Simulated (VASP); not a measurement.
ScPd:

```
CELL_PARAMETERS angstrom
3.28300 0.00000 0.00000
0.00000 3.28300 0.00000
0.00000 0.00000 3.28300
ATOMIC_POSITIONS crystal
Sc 0.50000 0.50000 0.50000
Pd 0.00000 0.00000 0.00000
```

| Item | Value |
| --- | --- |
| Program | VASP 6.6.1 |
| Task | relaxation of cell and atoms |
| Functional | PBEsol |
| Dispersion | D3(BJ) |
| Potentials or basis | VASP PAW PBE potentials, release 64 (Sc_sv, Pd) |
| Cutoff | 600 eV |
| k mesh | 8 × 8 × 8 |
| Occupations | fermi-dirac, width 0.05 eV |
| Spin | no spin polarisation |

At the start: pressure -6.5 GPa; volume 17.69 Å³/atom.

Q: Where does the relaxation end?

A: Over 3 steps the energy falls by 20.1 meV/atom and the volume is 16.76 Å³/atom (-5.3 %); space group Pm-3m (No. 221, to 0.05 Å).

The path:
| step | energy change (eV) | largest force (eV/Å) | pressure (GPa) | volume (Å³) |
| --- | --- | --- | --- | --- |
| 1 | 0.0000 | 0.0000 | -6.55 | 35.38 |
| 2 | -0.0008 | 0.0000 | 7.79 | 31.81 |
| 3 | -0.0402 | 0.0000 | -0.06 | 33.52 |

Final structure:
```
CELL_PARAMETERS angstrom
3.22432 0.00000 0.00000
0.00000 3.22432 0.00000
0.00000 0.00000 3.22432
ATOMIC_POSITIONS crystal
Sc 0.50000 0.50000 0.50000
Pd 0.00000 0.00000 0.00000
```

Caveat: the PAW data sets were made with another functional, which shifts forces and pressure a little; pairwise dispersion overbinds metals, which lowers pressure and volume.

Time and hardware: the PBEsol+D3(BJ) cell relaxation behind this (2 atoms in its input) needed 25 s of wall time on one MPI rank of Intel Xeon 6975P-C (Granite Rapids). Launch command: `mpirun -np 1 vasp_std > vasp.out`. The host was shared with other jobs.
